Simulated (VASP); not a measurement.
# Ba7Pd4O12 (a cell with a defect) in VASP: further runs

The runs below take Ba7Pd4O12 (a cell with a defect) through single point, with PBE.

All numbers are computed with VASP 6.6.1; they aren't measurements. Logs are shortened: lines on timing, memory, paths and dates and some standing lists are left out, and cuts for length are marked.

## (1) The crystal as given

The cell holds a defect, 23 atoms: a = 7.598 Å, b = 8.081 Å, c = 7.162 Å, α = 106.39°, β = 105.38°, γ = 90.00°.

## (2) Single point, PBE

File INCAR:

```
ALGO = Fast
EDIFF = 1E-6
ENCUT = 520
GGA = PE
ISIF = 2
ISMEAR = -1
LASPH = T
LCHARG = F
LREAL = Auto
LWAVE = F
NBANDS = 108
NELM = 100
PREC = Accurate
SIGMA = 0.05
```

File KPOINTS:

```
k-points
0
Gamma
  2 2 2
```

File POSCAR:

```
Ba7Pd4O12
1.0
    0.0000002900      0.0000000000      7.5984780000
    0.0000000000     -8.0813800000      0.0000000000
    6.6032609300      2.0203450000     -1.8996197500
Ba Pd O
7 4 12
Direct
    0.3191707062      0.3167045877      0.2841371752
    0.1788595308      0.6717748054      0.7060682589
    0.3203553656      0.8336553930      0.3063056160
    0.6709467167      0.1763906236      0.7041840168
    0.8367267403      0.3172421611      0.3121196904
    0.6752802588      0.6749019856      0.7067636511
    0.8287357085      0.8285550061      0.2962661601
   -0.0034780226     -0.0012872117     -0.0171527371
   -0.0016531134      0.4957042582     -0.0036229069
    0.5002948043      0.0008972528     -0.0027336713
    0.5012314920      0.4959101054     -0.0013373915
   -0.0309692386      0.2510147008      0.0045413939
    0.0770290952      0.0720263510      0.2841694426
    0.4362791498      0.4296897879      0.6926052025
    0.0164071412      0.7493697125     -0.0007694690
    0.0811870091      0.5749045048      0.3080056957
    0.4363802271      0.9148913550      0.6956468815
    0.5390300096      0.2531906321      0.0173206609
    0.5743874882      0.0766539137      0.3070170716
    0.9100016262      0.4308249039      0.6967011882
    0.4820589193      0.7507517800      0.0071014701
    0.5753409642      0.5756603685      0.3084899801
    0.9058872752      0.9103834250      0.6802543145
```

Potentials or basis: VASP PAW PBE potentials, release 64 (Ba_sv, Pd, O).

Run with:

```bash
$ cat potpaw_PBE.64/Ba_sv/POTCAR potpaw_PBE.64/Pd/POTCAR potpaw_PBE.64/O/POTCAR > POTCAR
$ mpirun -np 1 vasp_std > vasp.out
```

OUTCAR:

```text
EDIFF = 1E-6
   ENCUT = 520
   GGA = PE
   ISIF = 2
   ISMEAR = -1
   LASPH = T
   LREAL = Auto
   NELM = 100
   PREC = Accurate

 ion  position               nearest neighbor table
   1  0.319  0.317  0.284-  13 2.70  14 2.70  19 2.75  16 2.76  22 2.80  18 2.80  12 2.82  10 3.34
                             9 3.36   8 3.37  11 3.37   5 3.72   5 3.88   4 3.89   2 3.91   6 3.95
   2  0.179  0.672  0.706-  16 2.63  21 2.64  15 2.64  14 2.77  20 2.80  17 2.80  23 2.84   8 3.37
                            11 3.37   9 3.38  10 3.40   6 3.77   5 3.80   6 3.83   3 3.85   7 3.91
   3  0.320  0.834  0.306-  17 2.58  15 2.66  21 2.67  13 2.68  19 2.75  16 2.78  22 2.85  10 3.45
                             8 3.45   9 3.47  11 3.52   7 3.72   4 3.80   2 3.85   7 3.88   6 3.89
   4  0.671  0.176  0.704-  12 2.61  18 2.61  19 2.62  14 2.72  17 2.74  20 2.76  23 2.79  11 3.34
                             8 3.34  10 3.35   9 3.38   3 3.80   5 3.80   7 3.89   1 3.89   5 4.02
   5  0.837  0.317  0.312-  20 2.55  12 2.58  18 2.59  13 2.70  19 2.77  16 2.80  22 2.88   8 3.43
                            10 3.44   9 3.47  11 3.52   1 3.72   4 3.80   2 3.80   6 3.88   1 3.88
   6  0.675  0.675  0.707-  22 2.63  14 2.65  20 2.66  17 2.66  23 2.67  15 2.81  21 2.84   8 3.35
                            11 3.37  10 3.38   9 3.38   2 3.77   2 3.83   5 3.88   3 3.89   7 3.89
   7  0.829  0.829  0.296-  23 2.54  13 2.76  19 2.78  15 2.79  16 2.81  21 2.83  22 2.84  10 3.41
                             9 3.42   8 3.44  11 3.45   3 3.72   3 3.88   4 3.89   6 3.89   2 3.91
   8  0.997  0.999  0.983-  13 1.99  23 2.00  12 2.02  15 2.05   4 3.34   6 3.35   2 3.37   1 3.37
                             5 3.43   7 3.44   3 3.45
   9  0.998  0.496  0.996-  20 1.98  12 2.01  15 2.05  16 2.06   1 3.36   2 3.38   4 3.38   6 3.38
                             7 3.42   5 3.47   3 3.47
  10  0.500  0.001  0.997-  17 2.00  18 2.02  19 2.05  21 2.05   1 3.34   4 3.35   6 3.38   2 3.40
                             7 3.41   5 3.44   3 3.45
  11  0.501  0.496  0.999-  18 2.02  14 2.02  22 2.05  21 2.05   4 3.34   1 3.37   2 3.37   6 3.37
                             7 3.45   3 3.52   5 3.52
  12  0.969  0.251  0.005-   9 2.01   8 2.02   5 2.58   4 2.61   1 2.82
  13  0.077  0.072  0.284-   8 1.99   3 2.68   5 2.70   1 2.70   7 2.76
  14  0.436  0.430  0.693-  11 2.02   6 2.65   1 2.70   4 2.72   2 2.77
  15  0.016  0.749  0.999-   9 2.05   8 2.05   2 2.64   3 2.66   7 2.79   6 2.81
  16  0.081  0.575  0.308-   9 2.06   2 2.63   1 2.76   3 2.78   5 2.80   7 2.81
  17  0.436  0.915  0.696-  10 2.00   3 2.58   6 2.66   4 2.74   2 2.80
  18  0.539  0.253  0.017-  11 2.02  10 2.02   5 2.59   4 2.61   1 2.80
  19  0.574  0.077  0.307-  10 2.05   4 2.62   1 2.75   3 2.75   5 2.77   7 2.78
  20  0.910  0.431  0.697-   9 1.98   5 2.55   6 2.66   4 2.76   2 2.80
  21  0.482  0.751  0.007-  10 2.05  11 2.05   2 2.64   3 2.67   7 2.83   6 2.84
  22  0.575  0.576  0.308-  11 2.05   6 2.63   1 2.80   7 2.84   3 2.85   5 2.88
  23  0.906  0.910  0.680-   8 2.00   7 2.54   6 2.67   4 2.79   2 2.84

  LATTYP: Found a triclinic cell.
 ALAT       =    11.7430279684
 B/A-ratio  =     1.3078221006
 C/A-ratio  =     0.7802332408
 COS(alpha) =     0.0029771177
 COS(beta)  =     0.4591411571
 COS(gamma) =     0.8551620086

  Lattice vectors:

 A1 = (   6.6032606400,   2.0203450000,  -9.4980977500)
 A2 = (   6.6032606400,  10.1017250000,  -9.4980977500)
 A3 = (   6.6032609300,  -6.0610350000,  -1.8996197500)

Analysis of symmetry for initial positions (statically):
=====================================================================
 Subroutine PRICEL returns:
 Original cell was already a primitive cell.

 Routine SETGRP: Setting up the symmetry group for a
 triclinic supercell.

 Subroutine GETGRP returns: Found  1 space group operations
 (whereof  1 operations were pure point group operations)
 out of a pool of  2 trial point group operations.

The static configuration has the point symmetry C_1 .

Analysis of symmetry for dynamics (positions and initial velocities):
=====================================================================
 Subroutine PRICEL returns:
 Original cell was already a primitive cell.

 Routine SETGRP: Setting up the symmetry group for a
 triclinic supercell.

 Subroutine GETGRP returns: Found  1 space group operations
 (whereof  1 operations were pure point group operations)
 out of a pool of  2 trial point group operations.

The dynamic configuration has the point symmetry C_1 .

 Subroutine INISYM returns: Found  1 space group operations
 (whereof  1 operations are pure point group operations),
 and found     1 'primitive' translations

----------------------------------------------------------------------------------------

                                     Primitive cell

  volume of cell :     405.4811

[... 73 lines left out ...]

  Length of vectors
     0.068471420  0.064701779  0.075720163

  Shift w.r.t. Gamma in fractional coordinates (k-lattice)
     0.000000000  0.000000000  0.000000000

 Subroutine IBZKPT returns following result:
 ===========================================

 Found      8 irreducible k-points:

 Following reciprocal coordinates:
            Coordinates               Weight
  0.000000  0.000000  0.000000      1.000000
  0.500000  0.000000  0.000000      1.000000
 -0.000000  0.500000  0.000000      1.000000
  0.500000  0.500000  0.000000      1.000000
 -0.000000  0.000000  0.500000      1.000000
  0.500000  0.000000  0.500000      1.000000
 -0.000000  0.500000  0.500000      1.000000
  0.500000  0.500000  0.500000      1.000000
   k-points           NKPTS =      8   k-points in BZ     NKDIM =      8   number of bands    NBANDS=    108
   number of dos      NEDOS =    301   number of ions     NIONS =     23
   total plane-waves  NPLWV = 194400
   dimension x,y,z NGX =    60 NGY =   60 NGZ =   54
   dimension x,y,z NGXF=   120 NGYF=  120 NGZF=  108
   ions per type =               7   4  12
   NGX,Y,Z   is equivalent  to a cutoff of  13.13, 12.34, 12.53 a.u.
   NGXF,Y,Z  is equivalent  to a cutoff of  26.25, 24.69, 25.07 a.u.
 SYSTEM =  unknown system
   PREC   = accura    normal or accurate (medium, high low for compatibility)
   ISTART =      0    job   : 0-new  1-cont  2-samecut
   ICHARG =      2    charge: 1-file 2-atom 10-const
   ISPIN  =      1    spin polarized calculation?
   LNONCOLLINEAR =      F non collinear calculations
   LSORBIT =      F    spin-orbit coupling
   LASPH  =      T    aspherical Exc in radial PAW
   ENCUT  =  520.0 eV  38.22 Ry    6.18 a.u.  14.13 15.03 13.32*2*pi/ulx,y,z
   NELM   =    100;   NELMIN=  2; NELMDL= -5     # of ELM steps
   EDIFF  = 0.1E-05   stopping-criterion for ELM
   LREAL  =      T    real-space projection
   EDIFFG = 0.1E-04   stopping-criterion for IOM
   NSW    =      0    number of steps for IOM
   IBRION =     -1    ionic relax: 0-MD 1-quasi-New 2-CG
   NFREE  =      0    steps in history (QN), initial steepest desc. (CG)
   ISIF   =      2    stress and relaxation
   ISYM   =      2    0-nonsym 1-usesym 2-fastsym
   POTIM  = 0.5000    time-step for ionic-motion
   TEBEG  =    0.0;   TEEND  =   0.0 temperature during run
   PSTRESS=    0.0 pullay stress
   NELECT =     182.0000    total number of electrons
   NUPDOWN=      -1.0000    fix difference up-down
   EMIN   =  10.00;   EMAX   =-10.00  energy-range for DOS
   EFERMI =   0.00;   METHOD = LEGACY
   ISMEAR =    -1;   SIGMA  =   0.05  broadening in eV -4-tet -1-fermi 0-gaus
   EFERMI_NEDOS =   21; number of points for ismear=-14 and -15
   IALGO  =     68    algorithm
   IMIX   =      4    mixing-type and parameters
     AMIX     =   0.40;   BMIX     =  1.00
     AMIX_MAG =   1.60;   BMIX_MAG =  1.00
  volume/ion in A,a.u.               =      17.63       118.97
  Fermi-wavevector in a.u.,A,eV,Ry     =   1.253454  2.368685 21.376754  1.571147
  Thomas-Fermi vector in A             =   2.387306
   LORBIT       =      0    0 simple, 1 ext, 2 COOP (PROOUT), +10 PAW based schemes
   GGA     = PE    functional components
   LHFCALC =     F    Hartree Fock is set to
   AEXX    =    0.0000 exact exchange contribution
   IVDW    =     0    specifies the selected vdW correction
   LEPSILON=     F    determine dielectric tensor
   LRPA    =     F    only Hartree local field effects (RPA)
 non-spin polarized calculation
 RMM-DIIS sequential band-by-band and
  energy-cutoff  :      520.00
  volume of cell :      405.48
 maximum number of plane-waves:     10932
 NGX is ok and might be reduce to    60
   NGX = 29   NGY = 31   NGZ = 27

 number of electron     182.0000003 magnetization

 Free energy of the ion-electron system (eV)
  ---------------------------------------------------
  ext. energy  EPLUGINS =         0.00000000
  ---------------------------------------------------
  free energy    TOTEN  =      -134.07058435 eV

  energy without entropy =     -133.92508773  energy(sigma->0) =     -133.99783604

 E-fermi :   2.9350     XC(G=0): -10.0811

 val. band max:        2.9349200010   @ k =   0.0000   0.0000   0.0000
 cond. band min:       2.9459589264   @ k =  -0.0000   0.0000   0.5000
 fundamental gap:      0.0110389254
 Fermi energy:         2.9350265632

 k-point     1 :       0.0000    0.0000    0.0000
  band No.  band energies     occupation
      1     -23.0038      2.00000
      2     -22.9046      2.00000
      3     -22.7816      2.00000
      4     -22.6597      2.00000
      5     -22.6297      2.00000
      6     -22.5853      2.00000
[... 837 lines left out ...]
    102       7.6338      0.00000
    103       7.7193      0.00000
 [bands above 103 left out]

------------------------ aborting loop because EDIFF is reached ----------------------------------------

  FORCE on cell =-STRESS in cart. coord.  units (eV):
  Direction    XX          YY          ZZ          XY          YZ          ZX
  --------------------------------------------------------------------------------------
  -------------------------------------------------------------------------------------
  Total       15.8050522      9.7639682     15.0485305      0.0139548     -0.1376007     -0.1486594
  in kB       62.4504994     38.5803654     59.4612554      0.0551394     -0.5437014     -0.5873978
  external PRESSURE =      53.4973734 kB  Pullay stress =       0.0000000 kB

 VOLUME and BASIS-vectors are now :
 -----------------------------------------------------------------------------
  energy-cutoff  :      520.00
  volume of cell :      405.48
      direct lattice vectors                 reciprocal lattice vectors
     0.000000290  0.000000000  7.598478000     0.037860087  0.000000000  0.131605302
     0.000000000 -8.081380000  0.000000000     0.037860082 -0.123741242 -0.000000001
     6.603260930  2.020345000 -1.899619750     0.151440326  0.000000000 -0.000000006

 POSITION                                       TOTAL-FORCE (eV/Angst)
 -----------------------------------------------------------------------------------
      1.87623     -1.98535      1.88546        -0.028398     -0.015771      0.009797
      4.66235     -4.00237      0.01780        -0.029652     -0.009530     -0.014557
      2.02262     -6.11824      1.85235         0.001278      0.022057      0.016351
      4.64991     -0.00279      3.76049        -0.048735      0.009133      0.003764
      2.06101     -1.93316      5.76494         0.037572     -0.017538     -0.015644
      4.66694     -4.02623      3.78852         0.052360     -0.005099      0.002300
[... 15 lines left out ...]
      2.03704     -4.02887      3.78570        -0.062143     -0.007021      0.021558
      4.49190     -5.98281      5.59114         0.102453     -0.053338      0.065663
 -----------------------------------------------------------------------------------
    total drift:                               -0.002672      0.001693      0.012432

  FREE ENERGIE OF THE ION-ELECTRON SYSTEM (eV)
  ---------------------------------------------------
  free  energy   TOTEN  =      -134.0705843483 eV

  energy  without entropy=     -133.9250877317  energy(sigma->0) =     -133.99783604
```

Wall time 20 min (1 thread of Intel Xeon Platinum 8259CL at 2.50GHz (Skylake/Cascade Lake), shared host); peak memory 0.58 GiB.

What came out:

* Free energy: -134.0706 eV
* Pressure: 5.3 GPa
* Largest force: 0.135 eV/Å
* Band gap on the k mesh: none (metal or under the smearing width)

Forces in eV/Å, atoms in the order of the input:
```
Ba  -0.028 -0.016  0.010
Ba  -0.030 -0.010 -0.015
Ba   0.001  0.022  0.016
Ba  -0.049  0.009  0.004
Ba   0.038 -0.018 -0.016
Ba   0.052 -0.005  0.002
Ba  -0.076  0.011 -0.013
Pd  -0.021  0.003  0.013
Pd   0.000  0.000  0.018
Pd  -0.012  0.000 -0.008
Pd  -0.004  0.003 -0.008
O   -0.015 -0.008  0.125
O    0.015  0.011 -0.023
O    0.034  0.051 -0.075
O   -0.001  0.002 -0.058
O   -0.072 -0.004 -0.019
O    0.088 -0.049 -0.067
O   -0.008  0.003 -0.113
O   -0.070  0.006  0.015
O    0.111  0.050  0.060
O    0.009 -0.001  0.066
O   -0.062 -0.007  0.022
O    0.102 -0.053  0.066
```

Levels at points of the mesh, in eV from the Fermi level:
| k point | band 88 | band 89 | band 90 | band 91 | band 92 | band 93 | band 94 | band 95 |
| --- | --- | --- | --- | --- | --- | --- | --- | --- |
| (0.00, 0.00, 0.00) | -0.24 | -0.14 | -0.11 | 0.00 | 0.31 | 0.77 | 0.88 | 2.32 |
| (0.50, 0.00, 0.00) | -0.18 | -0.17 | -0.12 | -0.04 | 0.05 | 0.78 | 0.85 | 2.98 |
| (0.00, 0.50, 0.00) | -0.32 | -0.23 | -0.21 | -0.08 | -0.06 | 2.04 | 2.12 | 2.20 |
| (0.50, 0.50, 0.00) | -0.38 | -0.22 | -0.14 | -0.13 | -0.01 | 2.07 | 2.18 | 2.22 |
| (0.00, 0.00, 0.50) | -0.22 | -0.13 | -0.06 | 0.01 | 0.30 | 0.52 | 0.85 | 2.30 |
| (0.50, 0.00, 0.50) | -0.18 | -0.14 | -0.12 | -0.05 | 0.04 | 0.62 | 0.68 | 2.99 |
| (0.00, 0.50, 0.50) | -0.29 | -0.27 | -0.21 | -0.10 | -0.04 | 2.06 | 2.13 | 2.17 |
| (0.50, 0.50, 0.50) | -0.38 | -0.18 | -0.14 | -0.06 | -0.04 | 2.08 | 2.14 | 2.20 |

Caveat: the k mesh is coarse (spacing up to 0.48 Å⁻¹), so the values aren't converged. Spin-orbit coupling is left out, which matters for the levels of Ba.

## (3) Single point, PBE

File INCAR:

```
ALGO = Fast
EDIFF = 1E-7
ENCUT = 520
GGA = PE
ISIF = 2
ISMEAR = -1
LASPH = True
LCHARG = False
LREAL = Auto
LWAVE = False
NBANDS = 108
NELM = 100
PREC = Accurate
SIGMA = 0.05
```

KPOINTS is that of step 2.

File POSCAR:

```
Ba7Pd4O12
1.0
    0.0000002900      0.0000000000      7.5984780000
    0.0000000000     -8.0813800000      0.0000000000
    6.6032609300      2.0203450000     -1.8996197500
Ba Pd O
7 4 12
Direct
    0.3013963493      0.3242612967      0.2677917670
    0.1790141821      0.6660003975      0.7061651807
    0.3302814097      0.8110987756      0.2902159894
    0.5683663526      0.1712082271      0.6791165581
    0.8182245924      0.3140319682      0.3104992797
    0.6883291608      0.6793429526      0.7115708209
    0.8555427337      0.8485127281      0.3197438015
   -0.0016651120      0.0045712061     -0.0117293562
   -0.0141869007      0.4896510087     -0.0083352750
    0.4954518623     -0.0054936845      0.0001521758
    0.5092863659      0.5043413433      0.0061445175
   -0.0714494467      0.2457808975     -0.0111585745
    0.0903758466      0.0794435844      0.2910402897
    0.4339269180      0.4544842177      0.6976960206
    0.0287657096      0.7503270107      0.0081845913
    0.0674609927      0.5710371080      0.3050894099
    0.4247902794      0.8920610013      0.6923683503
    0.4672855393      0.2487774557     -0.0016461769
    0.5607004632      0.0795344712      0.3051900960
    0.9151522953      0.4294398783      0.6942976786
    0.5538004014      0.7579734169      0.0346907145
    0.5831743314      0.5705490485      0.3124395435
    0.9212848292      0.9129629053      0.6930916075
```

Potentials or basis: VASP PAW PBE potentials, release 64 (Ba_sv, Pd, O).

Run with:

```bash
$ cat potpaw_PBE.64/Ba_sv/POTCAR potpaw_PBE.64/Pd/POTCAR potpaw_PBE.64/O/POTCAR > POTCAR
$ mpirun -np 1 vasp_std > vasp.out
```

It took 20 min on 1 thread of Intel Xeon Platinum 8259CL at 2.50GHz (Skylake/Cascade Lake), shared host; peak memory 0.59 GiB.

Results (log left out):

| Item | Value |
| --- | --- |
| Free energy | -133.1744 eV |
| Pressure | 6.1 GPa |
| Largest force | 1.785 eV/Å |
| Band gap on the k mesh | none (metal or under the smearing width) |

Forces in eV/Å, atoms in the order of the input:
```
Ba   0.198  0.056 -0.098
Ba   0.016 -0.007 -0.026
Ba   0.134 -0.111 -0.070
Ba   0.435  0.051  1.730
Ba  -0.040 -0.022 -0.032
Ba   0.007  0.006 -0.052
Ba  -0.129  0.032 -0.006
Pd  -0.077  0.016 -0.059
Pd  -0.004 -0.016 -0.034
Pd  -0.046 -0.032 -0.073
Pd  -0.024  0.023 -0.120
O   -0.200 -0.008 -0.062
O   -0.080  0.012 -0.088
O   -0.019  0.132 -0.151
O   -0.046  0.000 -0.101
O   -0.057 -0.005 -0.042
O    0.020 -0.128 -0.148
O    0.026  0.000 -0.113
O   -0.149  0.021  0.065
O    0.088  0.131 -0.161
O   -0.104  0.001 -0.163
O   -0.060 -0.044 -0.029
O    0.112 -0.108 -0.168
```

Stress tensor (GPa, compression positive):
```
 7.00 -0.01 -1.21
-0.01  4.58 -0.02
-1.21 -0.02  6.58
```

Levels at points of the mesh, in eV from the Fermi level:
```csv
k point,band 88,band 89,band 90,band 91,band 92,band 93,band 94,band 95
"(0.00, 0.00, 0.00)",-0.25,-0.16,-0.10,-0.04,0.28,0.78,1.01,2.35
"(0.50, 0.00, 0.00)",-0.21,-0.20,-0.12,-0.03,0.05,0.78,0.99,2.89
"(0.00, 0.50, 0.00)",-0.32,-0.20,-0.18,-0.04,0.00,1.97,2.06,2.10
"(0.50, 0.50, 0.00)",-0.36,-0.19,-0.12,-0.06,-0.01,2.02,2.07,2.12
"(0.00, 0.00, 0.50)",-0.21,-0.17,-0.12,-0.01,0.26,0.64,0.89,2.36
"(0.50, 0.00, 0.50)",-0.25,-0.21,-0.14,-0.04,0.01,0.68,0.78,2.89
"(0.00, 0.50, 0.50)",-0.31,-0.22,-0.16,-0.10,-0.03,1.95,2.00,2.05
"(0.50, 0.50, 0.50)",-0.38,-0.16,-0.12,-0.08,-0.03,2.02,2.04,2.06
```

Caveat: the k mesh is coarse (spacing up to 0.48 Å⁻¹), so the values aren't converged.
